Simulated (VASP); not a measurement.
# YSi: cell size against the level of theory, part 3 of 3

How close do the usual functionals, with and without dispersion, come to the cell of YSi? The start is a computed cell from the Materials Project.

VASP 6.6.1, plane waves and PAW; the level of theory is named at each step.

So far. Step 4 (Relaxation with r2SCAN): It ends at 21.74 Å³/atom, +0.1 % from the start, with -0.01 GPa left. The conventional cell has a = 4.274, b = 10.546 and c = 3.859 Å. Step 5 (Relaxation with r2SCAN + rVV10): It ends at 21.60 Å³/atom, -0.5 % from the start, with 0.01 GPa left. The conventional cell has a = 4.263, b = 10.521 and c = 3.852 Å. Against plain r2SCAN, the dispersion term moves a by -0.3 %, b by -0.2 % and c by -0.2 %.

## Step 6: Relaxation with PBEsol + D3(BJ)

This step: PBEsol with D3(BJ); plane waves and PAW (Y_sv, Si) (VASP 6.6.1).

A dispersion term adds the long-range attraction that semilocal functionals lack. D3 with Becke-Johnson damping keeps a finite attraction at short range.

Input file INCAR:

```
SYSTEM = YSi
PREC = Accurate
ENCUT = 520
EDIFF = 1E-06
NELM = 100
ISMEAR = -1
SIGMA = 0.05
LREAL = .FALSE.
ALGO = Normal
GGA = PS
IVDW = 12
NBANDS = 21
LASPH = .TRUE.
LORBIT = 11
LWAVE = .FALSE.
LCHARG = .FALSE.
KPAR = 4
IBRION = 2
NSW = 60
ISIF = 3
EDIFFG = -0.01
```

Input file POSCAR:

```
YSi
1.0
    2.1432990152     -5.2837738283      0.0000000000
    2.1432990152      5.2837738283      0.0000000000
    0.0000000000      0.0000000000      3.8336549400
Y Si
2 2
Direct
    0.1406278200      0.8593721800      0.2500000000
    0.8593721800      0.1406278200      0.7500000000
    0.4244761200      0.5755238800      0.2500000000
    0.5755238800      0.4244761200      0.7500000000
```

Input file KPOINTS:

```
Automatic mesh
0
Gamma
5 5 5
0 0 0
```

Potentials, in the order of the species: Y_sv and Si (PBE family, release 64).

Run with:

```sh
mpirun -np 4 vasp_std
```

The log of the run:

```text
[... set-up lines as in an earlier step ...]
 entering main loop
       N       E                     dE             d eps       ncg     rms          rms(c)
[... 13 cycles as in an earlier step ...]
   1 F= -.30406019E+02 E0= -.30392715E+02  d E =-.304060E+02
[... from here on, the cycles between the ionic steps are left out ...]
   2 F= -.30436679E+02 E0= -.30423263E+02  d E =-.306600E-01
   3 F= -.30507141E+02 E0= -.30493796E+02  d E =-.101122E+00
   4 F= -.30507123E+02 E0= -.30493776E+02  d E =-.101104E+00
   5 F= -.30508623E+02 E0= -.30495524E+02  d E =-.150024E-02
   6 F= -.30508699E+02 E0= -.30495683E+02  d E =-.157660E-02
   7 F= -.30508766E+02 E0= -.30495754E+02  d E =-.661642E-04
   8 F= -.30508780E+02 E0= -.30495767E+02  d E =-.804696E-04
[...]
reached required accuracy - stopping structural energy minimisation
```

Elapsed: 58 s, on 4 MPI ranks of Intel Xeon 6975P-C (Granite Rapids), shared host; peak memory 1.1 GiB.

Parts of OUTCAR (step 6):

```text
 Edisp (eV)   -1.69829

 Edisp (eV)   -1.69924

  Total      -0.02943     0.00279    -0.02193     0.00000     0.00000     0.00000
  in kB      -0.57817     0.05480    -0.43084     0.00000     0.00000     0.00000
  external pressure =       -0.32 kB  Pullay stress =        0.00 kB

 POSITION                                       TOTAL-FORCE (eV/Angst)
 -----------------------------------------------------------------------------------
      2.08628      3.71079      0.94630         0.000000     -0.002885     -0.000000
      2.08628     -3.71079      2.83891         0.000000      0.002885      0.000000
      2.08628      0.78567      0.94630         0.000000     -0.003692     -0.000000
      2.08628     -0.78567      2.83891         0.000000      0.003692      0.000000
 -----------------------------------------------------------------------------------
    total drift:                               -0.000000     -0.000000     -0.000000

  FREE ENERGIE OF THE ION-ELECTRON SYSTEM (eV)
  ---------------------------------------------------
  free  energy   TOTEN  =       -30.5087798915 eV

  energy  without entropy=      -30.4827539149  energy(sigma->0) =      -30.49576690

[... 2 parts as in an earlier step ...]

[... 2 further parts left out ...]
[key lines of the parts left out:]
E-fermi :   5.7253
```

Dispersion corrections of this kind ignore metallic screening and tend to overbind metals.

It ends at 20.39 Å³/atom, -6.1 % from the start, with -0.03 GPa left. The conventional cell has a = 4.173, b = 10.328 and c = 3.785 Å. Against plain PBEsol, the dispersion term moves a by -1.1 %, b by -1.1 % and c by -1.1 %.

## Step 7: Starting orbitals for the hybrid

This step: LDA; plane waves and PAW (Y_sv, Si) (VASP 6.6.1).

A hybrid converges badly from random orbitals, so a cheap semilocal run writes a WAVECAR on the same mesh first.

Input file INCAR:

```
SYSTEM = YSi
PREC = Accurate
ENCUT = 520
EDIFF = 1E-05
NELM = 100
ISMEAR = -1
SIGMA = 0.05
LREAL = .FALSE.
ALGO = Normal
GGA = CA
NBANDS = 21
LASPH = .TRUE.
LORBIT = 11
LWAVE = .TRUE.
LCHARG = .FALSE.
KPAR = 4
```

POSCAR is that of step 6.

Input file KPOINTS:

```
Automatic mesh
0
Gamma
4 4 4
0 0 0
```

Run with:

```sh
mpirun -np 4 vasp_std
```

The log of the run:

```text
[banner, memory and clock lines left out]
running    4 mpi-ranks, on    1 nodes
 distrk:  each k-point on    1 cores,    4 groups
 distr:  one band on    1 cores,    1 groups

 POSCAR found type information on POSCAR Y Si
 POSCAR found :  2 types and       4 ions
 [... a notice as in an earlier step ...]

 LDA part: xc-table for (Slater(with rela. corr.)+CA(PZ))
 , standard interpolation
 POSCAR, INCAR and KPOINTS ok, starting setup
 FFT: planning ... GRIDC
 FFT: planning ... GRID_SOFT
 FFT: planning ... GRID
 WAVECAR not read
 entering main loop
       N       E                     dE             d eps       ncg     rms          rms(c)
DAV:   1     0.116023675816E+03    0.11602E+03   -0.14450E+04   890   0.133E+03
DAV:   2    -0.206674128581E+02   -0.13669E+03   -0.13131E+03  1033   0.283E+02
DAV:   3    -0.306707210691E+02   -0.10003E+02   -0.98768E+01  1559   0.488E+01
DAV:   4    -0.310318013672E+02   -0.36108E+00   -0.36013E+00  1146   0.980E+00
DAV:   5    -0.310452542455E+02   -0.13453E-01   -0.13448E-01  1329   0.159E+00    0.401E+01
DAV:   6    -0.296540939968E+02    0.13912E+01   -0.35852E+00  1010   0.801E+00    0.281E+01
DAV:   7    -0.295893287069E+02    0.64765E-01   -0.21983E+00  1349   0.656E+00    0.569E+00
DAV:   8    -0.295326494592E+02    0.56679E-01   -0.49280E-01  1018   0.322E+00    0.120E+00
DAV:   9    -0.295316768563E+02    0.97260E-03   -0.24886E-02  1259   0.917E-01    0.302E-01
DAV:  10    -0.295315503654E+02    0.12649E-03   -0.14443E-03  1242   0.250E-01    0.791E-02
DAV:  11    -0.295315351899E+02    0.15176E-04   -0.77149E-05  1146   0.503E-02    0.408E-02
DAV:  12    -0.295315342824E+02    0.90750E-06   -0.98172E-06   717   0.199E-02
   1 F= -.29531534E+02 E0= -.29525599E+02  d E =-.118702E-01
 writing wavefunctions
```

Run time: 7.4 s. Hardware: 4 MPI ranks; peak memory 0.83 GiB.

Parts of OUTCAR (step 7):

```text
   k-points           NKPTS =     21   k-points in BZ     NKDIM =     21   number of bands    NBANDS=     21

   NELECT =      30.0000    total number of electrons

 E-fermi :   5.1955

 k-point     1 :       0.0000    0.0000    0.0000
  band No.  band energies     occupation
    ...
     10      -0.6393      2.00000
     11       2.5251      2.00000
     12       2.9897      2.00000
     13       3.7025      2.00000
     14       4.0423      2.00000
     15       5.5138      0.00343
     16       6.0542      0.00000
     17       7.0058      0.00000
     18       7.8284      0.00000
     19       7.8592      0.00000
    ...

  Total       -2.6242439     -2.6603018     -2.0351832      0.0000000      0.0000000      0.0000000
  in kB      -48.4222300    -49.0875643    -37.5529525      0.0000000      0.0000000      0.0000000
  external PRESSURE =     -45.0209156 kB  Pullay stress =       0.0000000 kB

 POSITION                                       TOTAL-FORCE (eV/Angst)
 -----------------------------------------------------------------------------------
      2.14330      3.79768      0.95841         0.000000      0.130819     -0.000000
      2.14330     -3.79768      2.87524         0.000000     -0.130819      0.000000
      2.14330      0.79810      0.95841         0.000000      0.059110      0.000000
      2.14330     -0.79810      2.87524         0.000000     -0.059110     -0.000000
 -----------------------------------------------------------------------------------
    total drift:                                0.000000      0.000000      0.000000

  FREE ENERGIE OF THE ION-ELECTRON SYSTEM (eV)
  ---------------------------------------------------
  free  energy   TOTEN  =       -29.5315342824 eV

  energy  without entropy=      -29.5196640556  energy(sigma->0) =      -29.52559917

[... 6 parts as in an earlier step ...]

[... 10 further parts left out ...]
```

At this level the cell is under a tension of 4.5 GPa, so at these settings it is away from equilibrium.

This step gave:

```
SCF cycles              : 12
irreducible k-points    : 21
free energy (TOTEN)     : -29.53 eV
energy at zero smearing : -29.53 eV
Fermi energy            : 5.196 eV
pressure                : -4.502 GPa
```

Force by atom:

```csv
atom,x (eV/Å),y (eV/Å),z (eV/Å),size
Y1,0.000,0.131,0.000,0.131
Y2,0.000,-0.131,0.000,0.131
Si3,0.000,0.059,0.000,0.059
Si4,0.000,-0.059,0.000,0.059
```

## Step 8: Relaxation with HSE06

This step: HSE06; plane waves and PAW (Y_sv, Si) (VASP 6.6.1).

HSE06 mixes in a quarter of exact exchange at short range, at far higher cost; in semiconductors this cures much of the gap error, while metals seldom gain.

Input file INCAR:

```
SYSTEM = YSi
PREC = Accurate
ENCUT = 520
EDIFF = 1E-06
NELM = 100
ISMEAR = -1
SIGMA = 0.05
LREAL = .FALSE.
ALGO = Normal
LHFCALC = .TRUE.
AEXX = 0.25
GGA = PE
HFSCREEN = 0.2
LASPH = .TRUE.
NBANDS = 21
PRECFOCK = Fast
LORBIT = 11
LWAVE = .FALSE.
LCHARG = .FALSE.
KPAR = 4
IBRION = 2
NSW = 60
ISIF = 3
EDIFFG = -0.01
```

POSCAR is that of step 7.

KPOINTS is that of step 7.

The run starts from files that an earlier step left in the folder.

Run with:

```sh
mpirun -np 4 vasp_std
```

The log of the run:

```text
[banner, memory and clock lines left out]
running    4 mpi-ranks, on    1 nodes
[...]
LDA part: xc-table for (Slater+PW92), standard interpolation
 found WAVECAR, reading the header
 POSCAR, INCAR and KPOINTS ok, starting setup
[...]
reading WAVECAR
 the WAVECAR file was read successfully
 initial charge from wavefunction
 entering main loop
       N       E                     dE             d eps       ncg     rms          rms(c)
DAV:   1    -0.309529758559E+02   -0.30953E+02   -0.17416E+00   925   0.743E+00    0.459E+00
DAV:   2    -0.309696737217E+02   -0.16698E-01   -0.56184E-02  1104   0.131E+00    0.310E+00
DAV:   3    -0.309644714136E+02    0.52023E-02   -0.54749E-03  1177   0.448E-01    0.196E+00
DAV:   4    -0.309629770259E+02    0.14944E-02   -0.28603E-03  1385   0.248E-01    0.124E+00
[...]
DAV:   8    -0.309624311868E+02    0.11970E-04   -0.10234E-05   950   0.190E-02    0.124E-01
DAV:   9    -0.309624282586E+02    0.29282E-05   -0.33762E-06   853   0.125E-02    0.677E-02
DAV:  10    -0.309624277950E+02    0.46356E-06   -0.10042E-06   626   0.732E-03
   1 F= -.30962428E+02 E0= -.30958734E+02  d E =-.309624E+02
[... from here on, the cycles between the ionic steps are left out ...]
   2 F= -.30964142E+02 E0= -.30960357E+02  d E =-.171409E-02
   3 F= -.30965824E+02 E0= -.30962076E+02  d E =-.339593E-02
   4 F= -.30965820E+02 E0= -.30962071E+02  d E =-.339270E-02
   5 F= -.30966152E+02 E0= -.30962344E+02  d E =-.331384E-03
   6 F= -.30966183E+02 E0= -.30962329E+02  d E =-.362485E-03
   7 F= -.30966194E+02 E0= -.30962354E+02  d E =-.373339E-03
[...]
N       E                     dE             d eps       ncg     rms          rms(c)
```

It took 31 min on 4 MPI ranks.

The run was cut off at its time limit.

By then 7 ionic steps had been finished.

More ranks or a longer limit would be the way on, or going on from the last geometry.

## Step 9: The cells as a table

This step: relaxed cells at several levels; plane waves and PAW (VASP 6.6.1).

This step runs nothing: it gathers the runs above.

Lengths are those of the conventional cell; cost is the wall time of each run, as given at its step, times its ranks, without the set-up around it. Results by level, by row:

```csv
level,volume (Å³/atom),change from the start (%),a (Å),b (Å),c (Å),cost (core minutes)
LDA,20.67,-4.8,4.193,10.37,3.803,3
PBEsol,21.08,-2.9,4.219,10.45,3.827,3.01
r2SCAN,21.74,0.1,4.274,10.55,3.859,7.13
r2SCAN + rVV10,21.6,-0.5,4.263,10.52,3.852,27.7
PBEsol + D3(BJ),20.39,-6.1,4.173,10.33,3.785,3.87
```

## Step 10: What came out

```
volume, LDA             : 20.67 Å³/atom
volume, PBEsol          : 21.08 Å³/atom
volume, r2SCAN          : 21.74 Å³/atom
volume, r2SCAN + rVV10  : 21.60 Å³/atom
volume, PBEsol + D3(BJ) : 20.39 Å³/atom
```

In words: For YSi the levels give volumes between 20.39 Å³/atom (PBEsol + D3(BJ)) and 21.74 Å³/atom (r2SCAN), a spread of 6.6 %, while the cost of the finished runs spans a factor of 9.2. Within 1 % of experiment on every length: PBEsol, r2SCAN and r2SCAN + rVV10. The nearest, r2SCAN + rVV10, took 9.2 times the core time of PBEsol and lowers the largest miss from 0.95 to 0.59 %. Thermal and zero-point expansion, often some tenths of a per cent in length, bear on this order: with the measured lengths lowered by an assumed 0.4 % the nearest becomes PBEsol. The costs hold the number of ionic steps as well as the price of the functional. Adding rVV10 to r2SCAN changes the volume by -0.6 % (a by -0.3 %, b by -0.2 % and c by -0.2 %). Adding D3(BJ) to PBEsol changes the volume by -3.3 % (a by -1.1 %, b by -1.1 % and c by -1.1 %). Pairwise corrections of the D and TS kind ignore the screening in a metal, so they may overbind here. Within 0.02 Å all end in space group Cmcm; the runs can't lower the symmetry of the start. The k-sampling is coarse for a metal, so the Fermi level, pressures and the shape of the cell carry errors. Not obtained: HSE06, because the run hit its time limit. Each is a single relaxation on the plane waves of the start cell, so larger changes of volume carry a basis-set error that was not tested here.

Comparison with the measured values:

| quantity | measured | LDA | PBEsol | r2SCAN | r2SCAN + rVV10 | PBEsol + D3(BJ) |
| --- | --- | --- | --- | --- | --- | --- |
| lattice constant a (Å) | 4.26 | 4.193 (-1.6 %) | 4.219 (-1.0 %) | 4.274 (+0.3 %) | 4.263 (+0.1 %) | 4.173 (-2.1 %) |
| lattice constant b (Å) | 10.53 | 10.370 (-1.5 %) | 10.445 (-0.8 %) | 10.546 (+0.2 %) | 10.521 (-0.1 %) | 10.328 (-1.9 %) |
| lattice constant c (Å) | 3.83 | 3.803 (-0.7 %) | 3.827 (-0.1 %) | 3.859 (+0.8 %) | 3.852 (+0.6 %) | 3.785 (-1.2 %) |

Measured values from arxiv:2102.04113 (2021).

Verdict: For the lattice constant a, of the levels listed nearest comes r2SCAN + rVV10 (+0.1 %, good agreement) and farthest PBEsol + D3(BJ) (-2.1 %, a clear miss). For the lattice constant b, of the levels listed nearest comes r2SCAN + rVV10 (-0.1 %, good agreement) and farthest PBEsol + D3(BJ) (-1.9 %, a clear miss). For the lattice constant c, of the levels listed nearest comes PBEsol (-0.1 %, good agreement) and farthest PBEsol + D3(BJ) (-1.2 %, fair agreement). The grades are ours: good and fair within 0.7 and 1.5 % for the lattice constant a, 0.7 and 1.5 % for the lattice constant b and 0.8 and 2 % for the lattice constant c. For lattice constants the calculation has a static lattice, without zero-point motion or thermal expansion (measured at up to 300 K).

[Lines on the potential files, build, host, timing and source positions are cut from VASP's logs without a mark.]

[Logs are printed without paths, hosts, clocks, repeated set-up lines and the standing remarks that a program may print on its own settings, such as how far it seeks lower states.]

[Hosts, paths, dates, database ids (printed as entryN), source tags and the programs' standing remarks are cut or masked in the printed files.]

[A measured line is paired with the nearest computed mode of its activity, which favours agreement.]

[In band tables of VASP the shares of atoms and orbitals are scaled to a sum of 1 inside the atoms' spheres.]
